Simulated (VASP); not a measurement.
# YRh (Pm-3m) in VASP: notebook, part 2 of 2

VASP 6.6.1. Earlier steps stand in the parts before.

### Step 4. Single point, PBEsol

This run uses another cell than the first one, of 19.25 Å³/atom, 1.058 times its volume.

File INCAR:

```
SYSTEM = YRh
ALGO = Normal
EDIFF = 1E-7
ENCUT = 520
GGA = PS
ISIF = 2
ISMEAR = -1
LASPH = .True.
LCHARG = .False.
LREAL = .False.
LWAVE = .False.
NBANDS = 20
NELM = 100
PREC = Accurate
SIGMA = 0.05
```

File KPOINTS:

```
k-points
0
Gamma
  7 7 7
  0 0 0
```

File POSCAR:

```
YRh
1.0
    3.3764423001      0.0000000000      0.0000000000
    0.0000000000      3.3764423001      0.0000000000
    0.0000000000      0.0000000000      3.3764423001
Y Rh
1 1
Direct
    0.5000000000      0.5000000000      0.5000000000
    0.0000000000      0.0000000000      0.0000000000
```

Potentials or basis: VASP PAW PBE potentials, release 64 (Y_sv, Rh_pv).

Started as:

```
cat potpaw_PBE.64/Y_sv/POTCAR potpaw_PBE.64/Rh_pv/POTCAR > POTCAR
mpirun -np 1 vasp_std > vasp.out
```

OUTCAR:

```text
SYSTEM = YRh
   EDIFF = 1E-7
   ENCUT = 520
   GGA = PS
   ISIF = 2
   ISMEAR = -1
   LASPH = .True.
   LREAL = .False.
   NELM = 100
   PREC = Accurate

 ion  position               nearest neighbor table
   1  0.500  0.500  0.500-   2 2.92   2 2.92   2 2.92   2 2.92   2 2.92   2 2.92   2 2.92   2 2.92

   2  0.000  0.000  0.000-   1 2.92   1 2.92   1 2.92   1 2.92   1 2.92   1 2.92   1 2.92   1 2.92

  LATTYP: Found a simple cubic cell.
 ALAT       =     3.3764423001

  Lattice vectors:

 A1 = (   3.3764423001,   0.0000000000,   0.0000000000)
 A2 = (   0.0000000000,   3.3764423001,   0.0000000000)
 A3 = (   0.0000000000,   0.0000000000,   3.3764423001)

Analysis of symmetry for initial positions (statically):
=====================================================================
 Subroutine PRICEL returns:
 Original cell was already a primitive cell.

 Routine SETGRP: Setting up the symmetry group for a
 simple cubic supercell.

 Subroutine GETGRP returns: Found 48 space group operations
[... 154 lines left out ...]
  ext. energy  EPLUGINS =         0.00000000
  ---------------------------------------------------
  free energy    TOTEN  =       -16.61264927 eV

  energy without entropy =      -16.60499111  energy(sigma->0) =      -16.60882019

 E-fermi :   6.7950     XC(G=0): -11.9840

 val. band max:        6.7946504819   @ k =   0.4286   0.4286   0.4286
 cond. band min:       6.7958416161   @ k =   0.4286   0.4286   0.0000
 fundamental gap:      0.0011911342
 Fermi energy:         6.7950037880

 k-point     1 :       0.0000    0.0000    0.0000
  band No.  band energies     occupation
      1     -39.0749      2.00000
      2     -39.0749      2.00000
      3     -39.0749      2.00000
      4     -35.1517      2.00000
      5     -14.9689      2.00000
      6     -14.9689      2.00000
[... 449 lines left out ...]
     19      15.0970      0.00000
     20      16.8608      0.00000

------------------------ aborting loop because EDIFF is reached ----------------------------------------

  FORCE on cell =-STRESS in cart. coord.  units (eV):
  Direction    XX          YY          ZZ          XY          YZ          ZX
  --------------------------------------------------------------------------------------
  -------------------------------------------------------------------------------------
  Total        0.1385518      0.1385518      0.1385518     -0.0000000     -0.0000000      0.0000000
  in kB        5.7669324      5.7669324      5.7669324     -0.0000000     -0.0000000      0.0000000
  external PRESSURE =       5.7669324 kB  Pullay stress =       0.0000000 kB

 VOLUME and BASIS-vectors are now :
 -----------------------------------------------------------------------------
  energy-cutoff  :      520.00
  volume of cell :       38.49
      direct lattice vectors                 reciprocal lattice vectors
     3.376442300  0.000000000  0.000000000     0.296169729  0.000000000  0.000000000
     0.000000000  3.376442300  0.000000000     0.000000000  0.296169729  0.000000000
     0.000000000  0.000000000  3.376442300     0.000000000  0.000000000  0.296169729

 POSITION                                       TOTAL-FORCE (eV/Angst)
 -----------------------------------------------------------------------------------
      1.68822      1.68822      1.68822         0.000000      0.000000      0.000000
      0.00000      0.00000      0.00000         0.000000      0.000000      0.000000
 -----------------------------------------------------------------------------------
    total drift:                               -0.000000      0.000000      0.000000

  FREE ENERGIE OF THE ION-ELECTRON SYSTEM (eV)
  ---------------------------------------------------
  free  energy   TOTEN  =       -16.6126492651 eV

  energy  without entropy=      -16.6049911102  energy(sigma->0) =      -16.60882019
```

OSZICAR:

```text
N       E                     dE             d eps       ncg     rms          rms(c)
DAV:   1     0.197258395139E+03    0.19726E+03   -0.14850E+04   800   0.134E+03
DAV:   2    -0.957812393130E+01   -0.20684E+03   -0.20219E+03   868   0.369E+02
DAV:   3    -0.170481310446E+02   -0.74700E+01   -0.73955E+01  1196   0.613E+01
DAV:   4    -0.171961594265E+02   -0.14803E+00   -0.14779E+00   984   0.666E+00
DAV:   5    -0.172007579336E+02   -0.45985E-02   -0.45978E-02  1024   0.785E-01    0.386E+01
DAV:   6    -0.167245202574E+02    0.47624E+00   -0.77577E-01   960   0.694E+00    0.227E+01
DAV:   7    -0.167469710554E+02   -0.22451E-01   -0.17377E+00  1016   0.547E+00    0.981E+00
DAV:   8    -0.166244704448E+02    0.12250E+00   -0.10287E+00   896   0.525E+00    0.219E+00
DAV:   9    -0.166130571135E+02    0.11413E-01   -0.77175E-02   904   0.225E+00    0.102E+00
DAV:  10    -0.166126035499E+02    0.45356E-03   -0.37976E-03   928   0.463E-01    0.127E-01
DAV:  11    -0.166126517923E+02   -0.48242E-04   -0.20079E-04   908   0.104E-01    0.148E-01
DAV:  12    -0.166126499864E+02    0.18059E-05   -0.34197E-05   916   0.446E-02    0.358E-02
DAV:  13    -0.166126496001E+02    0.38635E-06   -0.18112E-06   896   0.113E-02    0.203E-02
DAV:  14    -0.166126492564E+02    0.34369E-06   -0.32636E-07   916   0.335E-03    0.245E-04
DAV:  15    -0.166126492651E+02   -0.87230E-08   -0.56596E-09   496   0.605E-04
   1 F= -.16612649E+02 E0= -.16608820E+02  d E =-.765815E-02
```

Run time: 16 s. Hardware: 1 thread of Intel Xeon 6975P-C, shared host; peak memory 0.18 GiB.

Results:

| Item | Value |
| --- | --- |
| Free energy | -16.6126 eV |
| Pressure | 0.6 GPa |
| Band gap on the k mesh | none (metal or under the smearing width) |

Caveat: the PAW data sets were made with another functional, which shifts forces and pressure a little.

### Step 5. Summary

```csv
cell,gap on the mesh (eV),pressure (GPa)
"Pm-3m, 18.19 Å³/atom",none,8.5
"Pm-3m, 18.72 Å³/atom",none,4.2
"Pm-3m, 19.25 Å³/atom",none,0.6
```

Alike in all rows: task single point; level PBEsol; potentials or basis VASP PAW PBE potentials, release 64 (Y_sv, Rh_pv); no spin polarisation; k mesh 7 × 7 × 7; cutoff (eV) 520; smearing fermi-dirac 0.05 eV.

Every run on the cell as given and a fine mesh finds a metal.

Caveats: the PAW data sets were made with another functional, which shifts forces and pressure a little.

Absolute energies hang on the potentials; compare differences alone.
